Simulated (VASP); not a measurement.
# MnB (Pnma) in VASP: single point with r2SCAN

Aim: the single point of MnB with r2SCAN.

All numbers are computed with VASP 6.6.1; they aren't measurements. Logs are shortened: lines on timing, memory, paths and dates and some standing lists are left out, and cuts for length are marked.

## Step 1: The cell of the first run

It takes space group Pnma (No. 62, orthorhombic). Conventional cell: a = 5.563 Å, b = 2.977 Å, c = 4.147 Å, α = 90.00°, β = 90.00°, γ = 90.00°. Within 3.0 Å of Mn (site symmetry m) lie 7 B at 2.19 to 2.25 Å and 10 Mn at 2.66 to 2.98 Å. B (site symmetry m) has 2 B at 1.80 Å and 7 Mn at 2.19 to 2.25 Å within 2.4 Å.

## Step 2: Single point, r2SCAN

The input, POSCAR:

```
MnB
1.0
    5.5631820000      0.0000000000      0.0000000000
    0.0000000000      2.9768500000      0.0000000000
    0.0000000000      0.0000000000      4.1472430000
Mn B
4 4
Direct
    0.1758800000      0.2500000000      0.1208300000
    0.3241200000      0.7500000000      0.6208300000
    0.6758800000      0.2500000000      0.3791700000
    0.8241200000      0.7500000000      0.8791700000
    0.0341000000      0.2500000000      0.6128000000
    0.4659000000      0.7500000000      0.1128000000
    0.5341000000      0.2500000000      0.8872000000
    0.9659000000      0.7500000000      0.3872000000
```

The input, INCAR.step1:

```
PREC = Accurate
ENCUT = 520
ISMEAR = -1
SIGMA = 0.05
LREAL = False
LASPH = True
NELM = 100
NBANDS = 42
GGA = PE
ALGO = Normal
EDIFF = 1E-4
LWAVE = True
LCHARG = False
```

The input, INCAR.step2:

```
PREC = Accurate
ENCUT = 520
EDIFF = 1E-6
ISMEAR = -1
SIGMA = 0.05
LREAL = False
LASPH = True
NELM = 100
ALGO = Normal
ISIF = 2
LWAVE = False
LCHARG = True
METAGGA = R2SCAN
LMIXTAU = True
LELF = True
LVHAR = True
NBANDS = 42
ISTART = 1
```

The input, KPOINTS:

```
regular mesh
0
Gamma
  4 7 5
```

Potentials or basis: VASP PAW PBE potentials, release 64 (Mn_pv, B).

Launch:

```bash
cat potpaw_PBE.64/Mn_pv/POTCAR potpaw_PBE.64/B/POTCAR > POTCAR
cp INCAR.step1 INCAR
mpirun -np 1 vasp_std > vasp.out
cp INCAR.step2 INCAR
mpirun -np 1 vasp_std > vasp.out
```

OUTCAR:

```text
PREC = Accurate
   ENCUT = 520
   EDIFF = 1E-6
   ISMEAR = -1
   LREAL = False
   LASPH = True
   NELM = 100
   ISIF = 2
   METAGGA = R2SCAN
   ISTART = 1

 ion  position               nearest neighbor table
   1  0.176  0.250  0.121-   5 2.19   8 2.19   8 2.19   6 2.20   6 2.20   7 2.22   5 2.25   4 2.66
                             4 2.66   2 2.68   2 2.68   2 2.68   2 2.68   3 2.98   3 2.98
   2  0.324  0.750  0.621-   6 2.19   7 2.19   7 2.19   5 2.20   5 2.20   8 2.22   6 2.25   3 2.66
                             3 2.66   1 2.68   1 2.68   1 2.68   1 2.68   4 2.98   4 2.98
   3  0.676  0.250  0.379-   7 2.19   6 2.19   6 2.19   8 2.20   8 2.20   5 2.22   7 2.25   2 2.66
                             2 2.66   4 2.68   4 2.68   4 2.68   4 2.68   1 2.98   1 2.98
   4  0.824  0.750  0.879-   8 2.19   5 2.19   5 2.19   7 2.20   7 2.20   6 2.22   8 2.25   1 2.66
                             1 2.66   3 2.68   3 2.68   3 2.68   3 2.68   2 2.98   2 2.98
   5  0.034  0.250  0.613-   8 1.80   8 1.80   1 2.19   4 2.19   4 2.19   2 2.20   2 2.20   3 2.22
                             1 2.25
   6  0.466  0.750  0.113-   7 1.80   7 1.80   2 2.19   3 2.19   3 2.19   1 2.20   1 2.20   4 2.22
                             2 2.25
   7  0.534  0.250  0.887-   6 1.80   6 1.80   3 2.19   2 2.19   2 2.19   4 2.20   4 2.20   1 2.22
                             3 2.25
   8  0.966  0.750  0.387-   5 1.80   5 1.80   4 2.19   1 2.19   1 2.19   3 2.20   3 2.20   2 2.22
                             4 2.25

  LATTYP: Found a simple orthorhombic cell.
 ALAT       =     2.9768500000
 B/A-ratio  =     1.3931649227
 C/A-ratio  =     1.8688150226

  Lattice vectors:

 A1 = (   0.0000000000,   2.9768500000,   0.0000000000)
 A2 = (   0.0000000000,   0.0000000000,   4.1472430000)
 A3 = (   5.5631820000,   0.0000000000,   0.0000000000)

Analysis of symmetry for initial positions (statically):
=====================================================================
 Subroutine PRICEL returns:
 Original cell was already a primitive cell.

 Routine SETGRP: Setting up the symmetry group for a
 simple orthorhombic supercell.

 Subroutine GETGRP returns: Found  8 space group operations
 (whereof  2 operations were pure point group operations)
 out of a pool of  8 trial point group operations.

The static configuration has the point symmetry S_2 .
 The point group associated with its full space group is D_2h.

Analysis of symmetry for dynamics (positions and initial velocities):
=====================================================================
 Subroutine PRICEL returns:
 Original cell was already a primitive cell.

 Routine SETGRP: Setting up the symmetry group for a
 simple orthorhombic supercell.

 Subroutine GETGRP returns: Found  8 space group operations
 (whereof  2 operations were pure point group operations)
 out of a pool of  8 trial point group operations.

The dynamic configuration has the point symmetry S_2 .
 The point group associated with its full space group is D_2h.

 Subroutine INISYM returns: Found  8 space group operations
 (whereof  2 operations are pure point group operations),
 and found     1 'primitive' translations

----------------------------------------------------------------------------------------

                                     Primitive cell

  volume of cell :      68.6815

  direct lattice vectors                    reciprocal lattice vectors
     5.563182000  0.000000000  0.000000000     0.179753242  0.000000000  0.000000000
     0.000000000  2.976850000  0.000000000     0.000000000  0.335925559  0.000000000
     0.000000000  0.000000000  4.147243000     0.000000000  0.000000000  0.241124043

  length of vectors
     5.563182000  2.976850000  4.147243000     0.179753242  0.335925559  0.241124043

  position of ions in fractional coordinates (direct lattice)
     0.175880000  0.250000000  0.120830000
     0.324120000  0.750000000  0.620830000
     0.675880000  0.250000000  0.379170000
     0.824120000  0.750000000  0.879170000
     0.034100000  0.250000000  0.612800000
     0.465900000  0.750000000  0.112800000
     0.534100000  0.250000000  0.887200000
     0.965900000  0.750000000  0.387200000

  ion indices of the primitive-cell ions
   primitive index   ion index
                 1           1
                 2           2
                 3           3
                 4           4
                 5           5
                 6           6
                 7           7
                 8           8

----------------------------------------------------------------------------------------

 KPOINTS: regular mesh

Automatic generation of k-mesh.
 Grid dimensions read from file:
 generate k-points for:    4    7    5

 Generating k-lattice:

  Cartesian coordinates                     Fractional coordinates (reciprocal lattice)
     0.044938310  0.000000000  0.000000000     0.250000000  0.000000000  0.000000000
     0.000000000  0.047989366  0.000000000     0.000000000  0.142857143  0.000000000
     0.000000000  0.000000000  0.048224809     0.000000000  0.000000000  0.200000000

  Length of vectors
     0.044938310  0.047989366  0.048224809

  Shift w.r.t. Gamma in fractional coordinates (k-lattice)
     0.000000000  0.000000000  0.000000000

 Subroutine IBZKPT returns following result:
 ===========================================

 Found     36 irreducible k-points:

 Following reciprocal coordinates:
            Coordinates               Weight
  0.000000  0.000000  0.000000      1.000000
  0.250000  0.000000  0.000000      2.000000
  0.500000  0.000000  0.000000      1.000000
  0.000000  0.142857  0.000000      2.000000
  0.250000  0.142857  0.000000      4.000000
  0.500000  0.142857  0.000000      2.000000
[... 16 lines left out ...]
  0.250000  0.428571  0.200000      8.000000
  0.500000  0.428571  0.200000      4.000000
 [... further k-points ...]
   k-points           NKPTS =     36   k-points in BZ     NKDIM =     36   number of bands    NBANDS=     42
   number of dos      NEDOS =    301   number of ions     NIONS =      8
   total plane-waves  NPLWV =  32256
   dimension x,y,z NGX =    42 NGY =   24 NGZ =   32
   dimension x,y,z NGXF=    84 NGYF=   48 NGZF=   64
   ions per type =               4   4
   NGX,Y,Z   is equivalent  to a cutoff of  12.55, 13.40, 12.83 a.u.
   NGXF,Y,Z  is equivalent  to a cutoff of  25.10, 26.81, 25.65 a.u.
 SYSTEM =  unknown system
   PREC   = accura    normal or accurate (medium, high low for compatibility)
   ISTART =      1    job   : 0-new  1-cont  2-samecut
   ICHARG =      0    charge: 1-file 2-atom 10-const
   ISPIN  =      1    spin polarized calculation?
   LNONCOLLINEAR =      F non collinear calculations
   LSORBIT =      F    spin-orbit coupling
   LASPH  =      T    aspherical Exc in radial PAW
   ENCUT  =  520.0 eV  38.22 Ry    6.18 a.u.  10.34  5.53  7.71*2*pi/ulx,y,z
   NELM   =    100;   NELMIN=  2; NELMDL=  0     # of ELM steps
   EDIFF  = 0.1E-05   stopping-criterion for ELM
   LREAL  =      F    real-space projection
   EDIFFG = 0.1E-04   stopping-criterion for IOM
   NSW    =      0    number of steps for IOM
   IBRION =     -1    ionic relax: 0-MD 1-quasi-New 2-CG
   NFREE  =      0    steps in history (QN), initial steepest desc. (CG)
   ISIF   =      2    stress and relaxation
   ISYM   =      2    0-nonsym 1-usesym 2-fastsym
   POTIM  = 0.5000    time-step for ionic-motion
   TEBEG  =    0.0;   TEEND  =   0.0 temperature during run
   PSTRESS=    0.0 pullay stress
   NELECT =      64.0000    total number of electrons
   NUPDOWN=      -1.0000    fix difference up-down
   EMIN   =  10.00;   EMAX   =-10.00  energy-range for DOS
   EFERMI =   0.00;   METHOD = LEGACY
   ISMEAR =    -1;   SIGMA  =   0.05  broadening in eV -4-tet -1-fermi 0-gaus
   EFERMI_NEDOS =   21; number of points for ismear=-14 and -15
   IALGO  =     38    algorithm
   IMIX   =      4    mixing-type and parameters
     AMIX     =   0.40;   BMIX     =  1.00
     AMIX_MAG =   1.60;   BMIX_MAG =  1.00
  volume/ion in A,a.u.               =       8.59        57.94
  Fermi-wavevector in a.u.,A,eV,Ry     =   1.599024  3.021717 34.788424  2.556877
  Thomas-Fermi vector in A             =   2.696382
   LORBIT       =      0    0 simple, 1 ext, 2 COOP (PROOUT), +10 PAW based schemes
   METAGGA = R2SCAN    functional components
   LHFCALC =     F    Hartree Fock is set to
   AEXX    =    0.0000 exact exchange contribution
   IVDW    =     0    specifies the selected vdW correction
   LEPSILON=     F    determine dielectric tensor
   LRPA    =     F    only Hartree local field effects (RPA)
 non-spin polarized calculation
  energy-cutoff  :      520.00
  volume of cell :       68.68
 maximum number of plane-waves:      1880
 NGX is ok and might be reduce to    42
   NGX = 21   NGY = 11   NGZ = 15

 number of electron      64.0000017 magnetization

 Free energy of the ion-electron system (eV)
  ---------------------------------------------------
  ext. energy  EPLUGINS =         0.00000000
  ---------------------------------------------------
  free energy    TOTEN  =       -89.59173636 eV

  energy without entropy =      -89.49331682  energy(sigma->0) =      -89.54252659

 E-fermi :   9.6459     XC(G=0): -14.6592

 val. band max:        9.6442609212   @ k =   0.0000   0.1429   0.2000
 cond. band min:       9.6594783648   @ k =   0.2500   0.4286   0.2000
 fundamental gap:      0.0152174435
 Fermi energy:         9.6459449826

 k-point     1 :       0.0000    0.0000    0.0000
  band No.  band energies     occupation
      1     -40.5128      2.00000
      2     -40.4779      2.00000
      3     -40.4663      2.00000
      4     -40.4311      2.00000
      5     -40.4228      2.00000
      6     -40.4063      2.00000
[... 34 lines left out ...]
     41      13.3654      0.00000
     42      13.7650      0.00000

 k-point     2 :       0.2500    0.0000    0.0000
  band No.  band energies     occupation
      1     -40.5024      2.00000
      2     -40.4791      2.00000
      3     -40.4600      2.00000
      4     -40.4473      2.00000
      5     -40.4404      2.00000
      6     -40.4205      2.00000
[... 34 lines left out ...]
     41      13.1546      0.00000
     42      13.3252      0.00000

 k-point     3 :       0.5000    0.0000    0.0000
  band No.  band energies     occupation
      1     -40.4836      2.00000
      2     -40.4836      2.00000
      3     -40.4572      2.00000
      4     -40.4572      2.00000
      5     -40.4430      2.00000
      6     -40.4430      2.00000
[... 34 lines left out ...]
     41      13.1630      0.00000
     42      13.1630      0.00000

 k-point     4 :       0.0000    0.1429    0.0000
  band No.  band energies     occupation
      1     -40.5163      2.00000
      2     -40.4776      2.00000
      3     -40.4630      2.00000
      4     -40.4413      2.00000
      5     -40.4260      2.00000
      6     -40.4225      2.00000
[... 844 lines left out ...]
     41      13.7146      0.00000
     42      13.7192      0.00000

 k-point    23 :       0.2500    0.4286    0.2000
  band No.  band energies     occupation
      1     -40.5270      2.00000
      2     -40.5182      2.00000
      3     -40.5033      2.00000
      4     -40.4818      2.00000
      5     -40.4301      2.00000
      6     -40.4211      2.00000
[... 34 lines left out ...]
     41      13.8609      0.00000
     42      14.2008      0.00000

 k-point    24 :       0.5000    0.4286    0.2000
  band No.  band energies     occupation
      1     -40.5172      2.00000
      2     -40.5172      2.00000
      3     -40.4992      2.00000
      4     -40.4992      2.00000
      5     -40.4103      2.00000
      6     -40.4103      2.00000
[... 34 lines left out ...]
     41      14.3312      0.00000
     42      14.3312      0.00000

 [... further k-points ...]
[... 5 lines left out ...]
  --------------------------------------------------------------------------------------
  -------------------------------------------------------------------------------------
  Total       -9.7017529    -12.0543588     -9.2551318      0.0000000      0.0000000      0.0000000
  in kB     -226.3190390   -281.1997920   -215.9004203      0.0000000      0.0000000      0.0000000
  external PRESSURE =    -241.1397504 kB  Pullay stress =       0.0000000 kB

 VOLUME and BASIS-vectors are now :
 -----------------------------------------------------------------------------
  energy-cutoff  :      520.00
  volume of cell :       68.68
      direct lattice vectors                 reciprocal lattice vectors
     5.563182000  0.000000000  0.000000000     0.179753242  0.000000000  0.000000000
     0.000000000  2.976850000  0.000000000     0.000000000  0.335925559  0.000000000
     0.000000000  0.000000000  4.147243000     0.000000000  0.000000000  0.241124043

 POSITION                                       TOTAL-FORCE (eV/Angst)
 -----------------------------------------------------------------------------------
      0.97845      0.74421      0.50111         0.376179     -0.000000     -0.010854
      1.80314      2.23264      2.57473        -0.376179      0.000000     -0.010854
      3.76004      0.74421      1.57251         0.376179      0.000000      0.010854
      4.58473      2.23264      3.64613        -0.376179     -0.000000      0.010854
      0.18970      0.74421      2.54143         0.032158      0.000000      0.014945
      2.59189      2.23264      0.46781        -0.032158      0.000000      0.014945
      2.97130      0.74421      3.67943         0.032158      0.000000     -0.014945
      5.37348      2.23264      1.60581        -0.032158      0.000000     -0.014945
 -----------------------------------------------------------------------------------
    total drift:                                0.000000     -0.000000      0.000000

  FREE ENERGIE OF THE ION-ELECTRON SYSTEM (eV)
  ---------------------------------------------------
  free  energy   TOTEN  =       -89.5917363649 eV

  energy  without entropy=      -89.4933168235  energy(sigma->0) =      -89.54252659
```

It took 4.4 min on 1 thread of AMD EPYC 7R43 (Zen 3), shared host; peak memory 0.19 GiB.

What came out:

```
Free energy            : -89.5917 eV
Pressure               : -24.1 GPa
Largest force          : 0.376 eV/Å
Band gap on the k mesh : zero (bands 32 and 33 overlap by 0.85 eV)
```

Forces on the atoms (eV/Å):
```
Mn   0.376  0.000 -0.011
Mn  -0.376  0.000 -0.011
Mn   0.376  0.000  0.011
Mn  -0.376  0.000  0.011
B    0.032  0.000  0.015
B   -0.032  0.000  0.015
B    0.032  0.000 -0.015
B   -0.032  0.000 -0.015
```

Stress tensor (GPa, compression positive):
```
-22.63   0.00   0.00
  0.00 -28.12   0.00
  0.00   0.00 -21.59
```

Levels at points of the mesh, in eV from the Fermi level:
| k point | band 29 | band 30 | band 31 | band 32 | band 33 | band 34 | band 35 | band 36 |
| --- | --- | --- | --- | --- | --- | --- | --- | --- |
| (0.00, 0.00, 0.00) | -0.96 | -0.93 | -0.85 | -0.81 | -0.31 | -0.16 | -0.03 | 0.78 |
| (0.50, 0.00, 0.00) | -0.70 | -0.70 | -0.67 | -0.67 | -0.11 | -0.11 | 0.25 | 0.25 |

Caveat: the cell stands under tension; the PAW data sets were made with another functional, which shifts forces and pressure a little; the run has no spin polarisation. Spin polarisation is off, so any magnetic state and its effect on volume and gap are missing.
